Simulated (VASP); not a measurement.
# LuPb2 (I4/mmm) in VASP: single point with PBEsol

Aim: the single point of LuPb2 with PBEsol.

All numbers are computed with VASP 6.6.1; they aren't measurements. Logs are shortened: lines on timing, memory, paths and dates and some standing lists are left out, and cuts for length are marked.

## Step 1: The cell of the first run

Symmetry: I4/mmm, No. 139, tetragonal system. Conventional cell: a = 3.864 Å, b = 3.864 Å, c = 10.905 Å, α = 90.00°, β = 90.00°, γ = 90.00°. Within 4.3 Å of Lu (site symmetry 4/mmm) lie 10 Pb at 3.26 to 3.67 Å and 4 Lu at 3.86 Å. Within 4.3 Å of Pb (site symmetry 4mm) lie 5 Lu at 3.26 to 3.67 Å and 9 Pb at 3.33 to 3.86 Å.

## Step 2: Single point, PBEsol

INCAR

```
SYSTEM = LuPb2
ALGO     = Normal         ! electronic algorithm
EDIFF    = 1E-6           ! SCF threshold, eV
ENCUT    = 520            ! plane-wave cutoff, eV
GGA      = PS             ! functional
ISIF     = 2              ! what is computed and relaxed
ISMEAR   = -1             ! smearing method
LASPH    = .TRUE.         ! aspherical terms in the spheres
LCHARG   = .FALSE.        ! write CHGCAR
LREAL    = .FALSE.        ! projectors in reciprocal space
LWAVE    = .FALSE.        ! write WAVECAR
NBANDS   = 34             ! bands
NELM     = 100            ! most SCF steps
PREC     = Accurate       ! precision mode
SIGMA    = 0.1            ! smearing width, eV
```

KPOINTS

```
k-points
0
G
  12 12 12
  0 0 0
```

POSCAR

```
LuPb2
1.0
   -1.9319796322      1.9319796322      5.4524569886
    1.9319796322     -1.9319796322      5.4524569886
    1.9319796322      1.9319796322     -5.4524569886
Lu Pb
1 2
Direct
    0.0000000000      0.0000000000      0.0000000000
    0.3369478137      0.3369478137      0.0000000000
    0.6630521863      0.6630521863      0.0000000000
```

Potentials or basis: VASP PAW PBE potentials, release 64 (Lu, Pb_d).

Command:

```bash
$ cat potpaw_PBE.64/Lu/POTCAR potpaw_PBE.64/Pb_d/POTCAR > POTCAR
$ mpirun -np 1 vasp_std > vasp.out
```

OUTCAR:

```text
SYSTEM = LuPb2
   EDIFF = 1E-6
   ENCUT = 520
   GGA = PS
   ISIF = 2
   ISMEAR = -1
   LASPH = .TRUE.
   LREAL = .FALSE.
   NELM = 100
   PREC = Accurate

 ion  position               nearest neighbor table
   1  0.000  0.000  0.000-   3 3.26   3 3.26   3 3.26   2 3.26   3 3.26   2 3.26   2 3.26   2 3.26
                             2 3.67   3 3.67
   2  0.337  0.337  0.000-   1 3.26   1 3.26   1 3.26   1 3.26   3 3.33   3 3.33   3 3.33   3 3.33
                             3 3.56   1 3.67
   3  0.663  0.663  0.000-   1 3.26   1 3.26   1 3.26   1 3.26   2 3.33   2 3.33   2 3.33   2 3.33
                             2 3.56   1 3.67

  LATTYP: Found a body centered tetragonal cell.
 ALAT       =     3.8639592644
 C/A-ratio  =     2.8222124590

  Lattice vectors:

 A1 = (  -1.9319796322,   1.9319796322,   5.4524569886)
 A2 = (   1.9319796322,  -1.9319796322,   5.4524569886)
 A3 = (   1.9319796322,   1.9319796322,  -5.4524569886)

Analysis of symmetry for initial positions (statically):
=====================================================================
 Subroutine PRICEL returns:
 Original cell was already a primitive cell.

 Routine SETGRP: Setting up the symmetry group for a
 body centered tetragonal supercell.

 Subroutine GETGRP returns: Found 16 space group operations
 (whereof 16 operations were pure point group operations)
 out of a pool of 16 trial point group operations.

The static configuration has the point symmetry D_4h.

Analysis of symmetry for dynamics (positions and initial velocities):
=====================================================================
 Subroutine PRICEL returns:
 Original cell was already a primitive cell.

 Routine SETGRP: Setting up the symmetry group for a
 body centered tetragonal supercell.

 Subroutine GETGRP returns: Found 16 space group operations
 (whereof 16 operations were pure point group operations)
 out of a pool of 16 trial point group operations.

The dynamic configuration has the point symmetry D_4h.

 Subroutine INISYM returns: Found 16 space group operations
 (whereof 16 operations are pure point group operations),
 and found     1 'primitive' translations

----------------------------------------------------------------------------------------

                                     Primitive cell

  volume of cell :      81.4062

  direct lattice vectors                    reciprocal lattice vectors
    -1.931979632  1.931979632  5.452456989     0.000000000  0.258801900  0.091701778
     1.931979632 -1.931979632  5.452456989     0.258801900  0.000000000  0.091701778
     1.931979632  1.931979632 -5.452456989     0.258801900  0.258801900  0.000000000

  length of vectors
     6.098719358  6.098719358  6.098719358     0.274568097  0.274568097  0.366001157

  position of ions in fractional coordinates (direct lattice)
     0.000000000  0.000000000  0.000000000
     0.336947814  0.336947814  0.000000000
     0.663052186  0.663052186  0.000000000

  ion indices of the primitive-cell ions
   primitive index   ion index
                 1           1
                 2           2
                 3           3

----------------------------------------------------------------------------------------

 KPOINTS: k-points

Automatic generation of k-mesh.
 Grid dimensions read from file:
 generate k-points for:   12   12   12

 Generating k-lattice:

  Cartesian coordinates                     Fractional coordinates (reciprocal lattice)
     0.000000000  0.021566825  0.007641815     0.083333333  0.000000000 -0.000000000
     0.021566825  0.000000000  0.007641815     0.000000000  0.083333333 -0.000000000
     0.021566825  0.021566825  0.000000000     0.000000000  0.000000000  0.083333333

  Length of vectors
     0.022880675  0.022880675  0.030500096

  Shift w.r.t. Gamma in fractional coordinates (k-lattice)
     0.000000000  0.000000000  0.000000000

 Subroutine IBZKPT returns following result:
 ===========================================

 Found    163 irreducible k-points:

 Following reciprocal coordinates:
            Coordinates               Weight
  0.000000  0.000000  0.000000      1.000000
  0.083333  0.000000  0.000000      8.000000
  0.166667  0.000000  0.000000      8.000000
  0.250000  0.000000 -0.000000      8.000000
  0.333333  0.000000 -0.000000      8.000000
  0.416667  0.000000 -0.000000      8.000000
[... 16 lines left out ...]
  0.500000  0.166667  0.000000     16.000000
 -0.416667  0.166667  0.000000     16.000000
 [... further k-points ...]
   k-points           NKPTS =    163   k-points in BZ     NKDIM =    163   number of bands    NBANDS=     34
   number of dos      NEDOS =    301   number of ions     NIONS =      3
   total plane-waves  NPLWV = 110592
   dimension x,y,z NGX =    48 NGY =   48 NGZ =   48
   dimension x,y,z NGXF=    96 NGYF=   96 NGZF=   96
   ions per type =               1   2
   NGX,Y,Z   is equivalent  to a cutoff of  13.08, 13.08, 13.08 a.u.
   NGXF,Y,Z  is equivalent  to a cutoff of  26.17, 26.17, 26.17 a.u.
 SYSTEM =  LuPb2
   PREC   = accura    normal or accurate (medium, high low for compatibility)
   ISTART =      0    job   : 0-new  1-cont  2-samecut
   ICHARG =      2    charge: 1-file 2-atom 10-const
   ISPIN  =      1    spin polarized calculation?
   LNONCOLLINEAR =      F non collinear calculations
   LSORBIT =      F    spin-orbit coupling
   LASPH  =      T    aspherical Exc in radial PAW
   ENCUT  =  520.0 eV  38.22 Ry    6.18 a.u.  11.34 11.34 11.34*2*pi/ulx,y,z
   NELM   =    100;   NELMIN=  2; NELMDL= -5     # of ELM steps
   EDIFF  = 0.1E-05   stopping-criterion for ELM
   LREAL  =      F    real-space projection
   EDIFFG = 0.1E-04   stopping-criterion for IOM
   NSW    =      0    number of steps for IOM
   IBRION =     -1    ionic relax: 0-MD 1-quasi-New 2-CG
   NFREE  =      0    steps in history (QN), initial steepest desc. (CG)
   ISIF   =      2    stress and relaxation
   ISYM   =      2    0-nonsym 1-usesym 2-fastsym
   POTIM  = 0.5000    time-step for ionic-motion
   TEBEG  =    0.0;   TEEND  =   0.0 temperature during run
   PSTRESS=    0.0 pullay stress
   NELECT =      53.0000    total number of electrons
   NUPDOWN=      -1.0000    fix difference up-down
   EMIN   =  10.00;   EMAX   =-10.00  energy-range for DOS
   EFERMI =   0.00;   METHOD = LEGACY
   ISMEAR =    -1;   SIGMA  =   0.10  broadening in eV -4-tet -1-fermi 0-gaus
   EFERMI_NEDOS =   21; number of points for ismear=-14 and -15
   IALGO  =     38    algorithm
   IMIX   =      4    mixing-type and parameters
     AMIX     =   0.40;   BMIX     =  1.00
     AMIX_MAG =   1.60;   BMIX_MAG =  1.00
  volume/ion in A,a.u.               =      27.14       183.12
  Fermi-wavevector in a.u.,A,eV,Ry     =   1.418887  2.681307 27.391781  2.013239
  Thomas-Fermi vector in A             =   2.539965
   LORBIT       =      0    0 simple, 1 ext, 2 COOP (PROOUT), +10 PAW based schemes
   GGA     = PS    functional components
   LHFCALC =     F    Hartree Fock is set to
   AEXX    =    0.0000 exact exchange contribution
   IVDW    =     0    specifies the selected vdW correction
   LEPSILON=     F    determine dielectric tensor
   LRPA    =     F    only Hartree local field effects (RPA)
 non-spin polarized calculation
  energy-cutoff  :      520.00
  volume of cell :       81.41
 maximum number of plane-waves:      2212
 NGX is ok and might be reduce to    48
   NGX = 23   NGY = 23   NGZ = 23

 number of electron      52.9999999 magnetization

 Free energy of the ion-electron system (eV)
  ---------------------------------------------------
  ext. energy  EPLUGINS =         0.00000000
  ---------------------------------------------------
  free energy    TOTEN  =       -13.46818555 eV

  energy without entropy =      -13.38150324  energy(sigma->0) =      -13.42484440

 E-fermi :   6.2888     XC(G=0): -10.9737

 val. band max:        6.2692542946   @ k =   0.2500   0.2500  -0.0000
 cond. band min:       6.2888712720   @ k =   0.3333   0.2500   0.0000
 fundamental gap:      0.0196169774
 Fermi energy:         6.2887690954

 k-point     1 :       0.0000    0.0000    0.0000
  band No.  band energies     occupation
      1     -50.3880      2.00000
      2     -21.0829      2.00000
      3     -20.9929      2.00000
      4     -20.9929      2.00000
      5     -10.4322      2.00000
      6     -10.3757      2.00000
[... 26 lines left out ...]
     33      11.8507      0.00000
     34      11.9159      0.00000

 k-point     2 :       0.0833    0.0000    0.0000
  band No.  band energies     occupation
      1     -50.3879      2.00000
      2     -21.0823      2.00000
      3     -20.9990      2.00000
      4     -20.9924      2.00000
      5     -10.4272      2.00000
      6     -10.3801      2.00000
[... 26 lines left out ...]
     33      11.6768      0.00000
     34      11.8404      0.00000

 k-point     3 :       0.1667    0.0000    0.0000
  band No.  band energies     occupation
      1     -50.3875      2.00000
      2     -21.0805      2.00000
      3     -21.0156      2.00000
      4     -20.9909      2.00000
      5     -10.4186      2.00000
      6     -10.3920      2.00000
[... 26 lines left out ...]
     33      11.7844      0.00000
     34      11.9482      0.00000
[... 704 lines left out ...]
 k-point    23 :       0.5000    0.1667    0.0000
  band No.  band energies     occupation
      1     -50.3856      2.00000
      2     -21.0799      2.00000
      3     -21.0710      2.00000
      4     -21.0068      2.00000
      5     -10.4609      2.00000
      6     -10.4425      2.00000
[... 26 lines left out ...]
     33      11.2544      0.00000
     34      12.3123      0.00000

 k-point    24 :      -0.4167    0.1667    0.0000
  band No.  band energies     occupation
      1     -50.3857      2.00000
      2     -21.0741      2.00000
      3     -21.0716      2.00000
      4     -21.0074      2.00000
      5     -10.4633      2.00000
      6     -10.4305      2.00000
[... 26 lines left out ...]
     33      11.1000      0.00000
     34      12.2312      0.00000

 [... further k-points ...]

------------------------ aborting loop because EDIFF is reached ----------------------------------------

  FORCE on cell =-STRESS in cart. coord.  units (eV):
  Direction    XX          YY          ZZ          XY          YZ          ZX
  --------------------------------------------------------------------------------------
  -------------------------------------------------------------------------------------
  Total        0.0092180      0.0092180     -0.0021923      0.0000000      0.0000000     -0.0000000
  in kB        0.1814219      0.1814219     -0.0431466      0.0000000      0.0000000     -0.0000000
  external PRESSURE =       0.1065658 kB  Pullay stress =       0.0000000 kB

 VOLUME and BASIS-vectors are now :
 -----------------------------------------------------------------------------
  energy-cutoff  :      520.00
  volume of cell :       81.41
      direct lattice vectors                 reciprocal lattice vectors
    -1.931979632  1.931979632  5.452456989     0.000000000  0.258801900  0.091701778
     1.931979632 -1.931979632  5.452456989     0.258801900  0.000000000  0.091701778
     1.931979632  1.931979632 -5.452456989     0.258801900  0.258801900  0.000000000

 POSITION                                       TOTAL-FORCE (eV/Angst)
 -----------------------------------------------------------------------------------
      0.00000      0.00000      0.00000         0.000000      0.000000      0.000000
      0.00000      0.00000      3.67439        -0.000000     -0.000000     -0.008141
      0.00000      0.00000      7.23053         0.000000      0.000000      0.008141
 -----------------------------------------------------------------------------------
    total drift:                                0.000000      0.000000     -0.000000

  FREE ENERGIE OF THE ION-ELECTRON SYSTEM (eV)
  ---------------------------------------------------
  free  energy   TOTEN  =       -13.4681855463 eV

  energy  without entropy=      -13.3815032439  energy(sigma->0) =      -13.42484440
```

Wall time 14 min (1 thread of Intel Xeon Platinum 8375C at 2.90GHz (Ice Lake), shared host); peak memory 0.64 GiB.

Results:

| Item | Value |
| --- | --- |
| Free energy | -13.4682 eV |
| Pressure | 0.0 GPa |
| Largest force | 0.008 eV/Å |
| Band gap on the k mesh | zero (an odd number of electrons rules out a gap without spin polarisation) |

Forces in eV/Å, atoms in the order of the input:
```
Lu   0.000  0.000  0.000
Pb   0.000  0.000 -0.008
Pb   0.000  0.000  0.008
```

Caveat: the PAW data sets were made with another functional, which shifts forces and pressure a little; spin-orbit coupling is left out, which moves the levels of the heavy elements.
